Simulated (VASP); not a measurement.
# VOs in VASP: notebook, part 3 of 4

VASP 6.6.1. Earlier steps stand in the parts before.

## 4. Single point, PBEsol, collinear spin, ferromagnetic start

This run uses another cell than the first one, of 13.45 Å³/atom.

INCAR reads:

```
SYSTEM = VOs
  PREC = Accurate
  ENCUT = 520
  EDIFF = 1E-6
  ISMEAR = -1
  SIGMA = 0.15
  LREAL = .FALSE.
  LASPH = .TRUE.
  NELM = 150
  ALGO = Normal
  ISIF = 2
  LWAVE = .FALSE.
  LCHARG = .FALSE.
  ISPIN = 2
  MAGMOM = 1.5 0
  LORBIT = 11
  LMAXMIX = 4
  GGA = PS
  NBANDS = 22
```

KPOINTS reads:

```
Automatic mesh
0
G
  11 11 11
  0 0 0
```

POSCAR reads:

```
VOs
1.0
    3.0165700000      0.0000000000      0.0000000000
    0.0000000000      3.0165700000      0.0000000000
    0.0000000000      0.0000000000      2.9562386000
V Os
1 1
Direct
    0.0000000000      0.0000000000      0.0000000000
    0.5000000000      0.5000000000      0.5000000000
```

Potentials or basis: VASP PAW PBE potentials, release 64 (V_sv, Os).

The run is started by

```sh
cat potpaw_PBE.64/V_sv/POTCAR potpaw_PBE.64/Os/POTCAR > POTCAR
mpirun -np 1 vasp_std > vasp.out
```

OUTCAR:

```text
SYSTEM = VOs
   PREC = Accurate
   ENCUT = 520
   EDIFF = 1E-6
   ISMEAR = -1
   LREAL = .FALSE.
   LASPH = .TRUE.
   NELM = 150
   ISIF = 2
   ISPIN = 2
   LORBIT = 11
   GGA = PS

 ion  position               nearest neighbor table
   1  0.000  0.000  0.000-   2 2.60   2 2.60   2 2.60   2 2.60   2 2.60   2 2.60   2 2.60   2 2.60

   2  0.500  0.500  0.500-   1 2.60   1 2.60   1 2.60   1 2.60   1 2.60   1 2.60   1 2.60   1 2.60

  LATTYP: Found a simple tetragonal cell.
 ALAT       =     3.0165700000
 C/A-ratio  =     0.9800000000

  Lattice vectors:

 A1 = (   3.0165700000,   0.0000000000,   0.0000000000)
 A2 = (   0.0000000000,   3.0165700000,   0.0000000000)
 A3 = (   0.0000000000,   0.0000000000,   2.9562386000)

Analysis of symmetry for initial positions (statically):
=====================================================================
 Subroutine PRICEL returns:
 Original cell was already a primitive cell.

 Routine SETGRP: Setting up the symmetry group for a
 simple tetragonal supercell.

 Subroutine GETGRP returns: Found 16 space group operations
 (whereof 16 operations were pure point group operations)
 out of a pool of 16 trial point group operations.

The static configuration has the point symmetry D_4h.

Analysis of symmetry for dynamics (positions and initial velocities):
=====================================================================
 Subroutine PRICEL returns:
 Original cell was already a primitive cell.

 Routine SETGRP: Setting up the symmetry group for a
 simple tetragonal supercell.

 Subroutine GETGRP returns: Found 16 space group operations
 (whereof 16 operations were pure point group operations)
 out of a pool of 16 trial point group operations.

The dynamic configuration has the point symmetry D_4h.

Analysis of structural, dynamic, and magnetic symmetry:
=====================================================================
 Subroutine PRICEL returns:
 Original cell was already a primitive cell.

 Routine SETGRP: Setting up the symmetry group for a
 simple tetragonal supercell.

[... 147 lines left out ...]
  ---------------------------------------------------
  free energy    TOTEN  =       -22.42098205 eV

  energy without entropy =      -22.24657312  energy(sigma->0) =      -22.33377758

 E-fermi :  10.2289     XC(G=0): -13.7586

 val. band max:       10.2193924196   @ k =   0.3636   0.2727   0.0909
 cond. band min:      10.2373307773   @ k =   0.0909   0.0909   0.3636
 fundamental gap:      0.0179383576
 Fermi energy:        10.2289455185

 spin component 1

 k-point     1 :       0.0000    0.0000    0.0000
  band No.  band energies     occupation
      1     -54.3119      1.00000
      2     -28.1945      1.00000
      3     -28.1945      1.00000
      4     -28.1691      1.00000
      5       0.6576      1.00000
      6       3.9512      1.00000
[... 589 lines left out ...]
     21      29.4125      0.00000
     22      29.7843      0.00000

 [... further k-points ...]

 spin component 2

 k-point     1 :       0.0000    0.0000    0.0000
  band No.  band energies     occupation
      1     -54.3091      1.00000
      2     -28.1918      1.00000
      3     -28.1918      1.00000
      4     -28.1664      1.00000
      5       0.6580      1.00000
      6       3.9515      1.00000
[... 589 lines left out ...]
     21      29.4129      0.00000
     22      29.7848      0.00000

 [... further k-points ...]

------------------------ aborting loop because EDIFF is reached ----------------------------------------

  FORCE on cell =-STRESS in cart. coord.  units (eV):
  Direction    XX          YY          ZZ          XY          YZ          ZX
  --------------------------------------------------------------------------------------
  -------------------------------------------------------------------------------------
  Total       -0.4444323     -0.4444323      0.1727436      0.0000000     -0.0000000     -0.0000000
  in kB      -26.4697530    -26.4697530     10.2883619      0.0000000     -0.0000000     -0.0000000
  external PRESSURE =     -14.2170481 kB  Pullay stress =       0.0000000 kB

 VOLUME and BASIS-vectors are now :
 -----------------------------------------------------------------------------
  energy-cutoff  :      520.00
  volume of cell :       26.90
      direct lattice vectors                 reciprocal lattice vectors
     3.016570000  0.000000000  0.000000000     0.331502335  0.000000000  0.000000000
     0.000000000  3.016570000  0.000000000     0.000000000  0.331502335  0.000000000
     0.000000000  0.000000000  2.956238600     0.000000000  0.000000000  0.338267689

 POSITION                                       TOTAL-FORCE (eV/Angst)
 -----------------------------------------------------------------------------------
      0.00000      0.00000      0.00000         0.000000      0.000000      0.000000
      1.50829      1.50829      1.47812         0.000000      0.000000      0.000000
 -----------------------------------------------------------------------------------
    total drift:                                0.000000      0.000000      0.000000

  FREE ENERGIE OF THE ION-ELECTRON SYSTEM (eV)
  ---------------------------------------------------
  free  energy   TOTEN  =       -22.4209820500 eV

  energy  without entropy=      -22.2465731153  energy(sigma->0) =      -22.33377758

 total charge

# of ion       s       p       d       tot
------------------------------------------
    1        2.325   6.300   3.060  11.685
    2        0.692   0.703   6.033   7.428
--------------------------------------------------
tot          3.017   7.003   9.093  19.113

 magnetization (x)

# of ion       s       p       d       tot
------------------------------------------
    1        0.000   0.000   0.002   0.002
    2       -0.000   0.000  -0.000  -0.000
--------------------------------------------------
tot          0.000   0.000   0.002   0.002
```

OSZICAR:

```text
N       E                     dE             d eps       ncg     rms          rms(c)
DAV:   1     0.185385320663E+03    0.18539E+03   -0.10142E+04 11096   0.100E+03
DAV:   2    -0.188507363174E+02   -0.20424E+03   -0.19268E+03 11400   0.334E+02
DAV:   3    -0.247734163892E+02   -0.59227E+01   -0.58659E+01 13146   0.611E+01
DAV:   4    -0.248052752314E+02   -0.31859E-01   -0.31852E-01 11628   0.480E+00
DAV:   5    -0.248054919808E+02   -0.21675E-03   -0.21675E-03 13050   0.397E-01    0.266E+01
DAV:   6    -0.242223337649E+02    0.58316E+00   -0.17200E+01 12018   0.324E+01    0.151E+01
DAV:   7    -0.230143977011E+02    0.12079E+01   -0.18355E+01 12874   0.266E+01    0.868E+00
DAV:   8    -0.224262443709E+02    0.58815E+00   -0.20864E+00 11904   0.107E+01    0.187E+00
DAV:   9    -0.224265874131E+02   -0.34304E-03   -0.43263E-02 12132   0.164E+00    0.799E-01
DAV:  10    -0.224219196376E+02    0.46678E-02   -0.30583E-03 12156   0.355E-01    0.355E-01
DAV:  11    -0.224209313640E+02    0.98827E-03   -0.16152E-03 12158   0.360E-01    0.115E-01
DAV:  12    -0.224209737230E+02   -0.42359E-04   -0.15440E-04 12678   0.919E-02    0.613E-02
DAV:  13    -0.224209762743E+02   -0.25513E-05   -0.29057E-05 12264   0.373E-02    0.267E-02
DAV:  14    -0.224209791735E+02   -0.28993E-05   -0.85103E-06 11938   0.131E-02    0.143E-02
DAV:  15    -0.224209814402E+02   -0.22666E-05   -0.45937E-06  6928   0.110E-02    0.672E-03
DAV:  16    -0.224209820500E+02   -0.60981E-06   -0.17508E-06  6322   0.599E-03
   1 F= -.22420982E+02 E0= -.22333778E+02  d E =-.174409E+00  mag=     0.0013
```

stdout:

```text
POSCAR found type information on POSCAR V Os
 POSCAR found :  2 types and       2 ions
 scaLAPACK will be used
 -----------------------------------------------------------------------------
|                                                                             |
|                                                                             |
|     You enforced a specific xc type in the INCAR file but a different       |
|     I HOPE YOU KNOW WHAT YOU ARE DOING!                                     |
|                                                                             |
 -----------------------------------------------------------------------------

 LDA part: xc-table for (Slater+PW92), standard interpolation
 POSCAR, INCAR and KPOINTS ok, starting setup
 FFT: planning ... GRIDC
 FFT: planning ... GRID_SOFT
 FFT: planning ... GRID
 WAVECAR not read
 entering main loop
```

Run time: 72 s. Hardware: 1 thread of AMD EPYC 9R45 (Zen 5), shared host; peak memory 0.21 GiB.

Results:

- Free energy: -22.4210 eV
- Pressure: -1.4 GPa
- Net moment: 0.00 μB per cell
- Valence electrons inside the program's atomic spheres: V 11.69; Os 7.43

Levels at points of the mesh, in eV from the Fermi level:
Spin up:
| k point | band 6 | band 7 | band 8 | band 9 | band 10 | band 11 | band 12 | band 13 | band 14 | band 15 |
| --- | --- | --- | --- | --- | --- | --- | --- | --- | --- | --- |
| (0.00, 0.00, 0.00) | -6.28 | -6.23 | -2.22 | -2.00 | -2.00 | 0.75 | 0.98 | 2.68 | 2.68 | 2.73 |
Spin down:
```
           k point  band 8  band 9  band 10  band 11  band 12  band 13
(0.00, 0.00, 0.00)   -2.22   -2.00    -2.00     0.75     0.98     2.68
```

Caveat: the moments typed at the start vanished in this run; the PAW data sets were made with another functional, which shifts forces and pressure a little; spin-orbit coupling is left out, which moves the levels of the heavy elements.

## 5. Single point, PBEsol, collinear spin, ferromagnetic start

This run uses another cell than the first one, of 13.59 Å³/atom.

INCAR reads:

```
SYSTEM = VOs
ALGO = Normal
EDIFF = 1E-6
ENCUT = 520
GGA = PS
ISIF = 2
ISMEAR = -1
ISPIN = 2
LASPH = .True.
LCHARG = .False.
LMAXMIX = 4
LORBIT = 11
LREAL = .False.
LWAVE = .False.
MAGMOM = 1.5 0
NBANDS = 22
NELM = 150
PREC = Accurate
SIGMA = 0.15
```

KPOINTS reads:

```
k-points
0
Gamma
  11 11 11
  0 0 0
```

Changes to POSCAR since step 4:

```diff
@@ -4,3 +4,3 @@
     0.0000000000      3.0165700000      0.0000000000
-    0.0000000000      0.0000000000      2.9562386000
+    0.0000000000      0.0000000000      2.9864043000
 V Os
```

The run is started by

```sh
cat potpaw_PBE.64/V_sv/POTCAR potpaw_PBE.64/Os/POTCAR > POTCAR
mpirun -np 1 vasp_std > vasp.out
```

Wall time 72 s (1 thread of AMD EPYC 9R45 (Zen 5), shared host); peak memory 0.21 GiB.

Results (log left out):

```
Free energy                                           : -22.4191 eV
Pressure                                              : -4.5 GPa
Net moment                                            : 0.00 μB per cell
Valence electrons inside the program's atomic spheres : V 11.66; Os 7.40
```

Stress tensor (GPa, compression positive):
```
-5.09  0.00  0.00
 0.00 -5.09  0.00
 0.00  0.00 -3.37
```

Levels at points of the mesh, in eV from the Fermi level:
Spin up:
```csv
k point,band 6,band 7,band 8,band 9,band 10,band 11,band 12,band 13,band 14,band 15
"(0.00, 0.00, 0.00)",-6.18,-6.16,-2.13,-2.02,-2.02,0.80,0.91,2.64,2.64,2.67
```
Spin down:
| k point | band 8 | band 9 | band 10 | band 11 | band 12 | band 13 |
| --- | --- | --- | --- | --- | --- | --- |
| (0.00, 0.00, 0.00) | -2.13 | -2.02 | -2.02 | 0.80 | 0.91 | 2.64 |

Caveat: the cell stands under tension; the moments typed at the start vanished in this run; the PAW data sets were made with another functional, which shifts forces and pressure a little; spin-orbit coupling is left out, which moves the levels of the heavy elements.

## 6. Single point, PBEsol, collinear spin, ferromagnetic start

This run uses another cell than the first one, of 13.86 Å³/atom.

INCAR reads:

```
ALGO = Normal ; EDIFF = 1E-6
ENCUT = 520 ; GGA = PS
ISIF = 2 ; ISMEAR = -1
ISPIN = 2 ; LASPH = True
LCHARG = True ; LELF = True
LMAXMIX = 4 ; LORBIT = 11
LREAL = False ; LVHAR = True
LWAVE = False ; MAGMOM = 1.5 0
NBANDS = 22 ; NELM = 150
PREC = Accurate ; SIGMA = 0.15
```

KPOINTS reads:

```
k-points
0
Gamma
  11 11 11
```

Changes to POSCAR since step 5:

```diff
@@ -4,3 +4,3 @@
     0.0000000000      3.0165700000      0.0000000000
-    0.0000000000      0.0000000000      2.9864043000
+    0.0000000000      0.0000000000      3.0467357000
 V Os
```

Potentials or basis: VASP PAW PBE potentials, release 64 (V_sv, Os).

The run is started by

```sh
cat potpaw_PBE.64/V_sv/POTCAR potpaw_PBE.64/Os/POTCAR > POTCAR
mpirun -np 1 vasp_std > vasp.out
```

It took 80 s on 1 thread of AMD EPYC 9R45 (Zen 5), shared host; peak memory 0.21 GiB.

Results (log left out):

```
Free energy                                           : -22.3942 eV
Pressure                                              : -10.1 GPa
Net moment                                            : 0.00 μB per cell
Valence electrons inside the program's atomic spheres : V 11.62; Os 7.34
```

Stress tensor (GPa, compression positive):
```
 -9.63   0.00   0.00
  0.00  -9.63   0.00
  0.00   0.00 -11.10
```

Levels at points of the mesh, in eV from the Fermi level:
Spin up:
```
           k point  band 8  band 9  band 10  band 11  band 12  band 13
(0.00, 0.00, 0.00)   -2.04   -2.04    -1.93     0.78     0.89     2.55
```
Spin down:
```
           k point  band 8  band 9  band 10  band 11  band 12  band 13
(0.00, 0.00, 0.00)   -2.04   -2.04    -1.93     0.78     0.89     2.55
```

Caveat: the cell stands under tension; the moments typed at the start vanished in this run; the PAW data sets were made with another functional, which shifts forces and pressure a little; spin-orbit coupling is left out, which moves the levels of the heavy elements.

(Continued in part 4 of 4.)
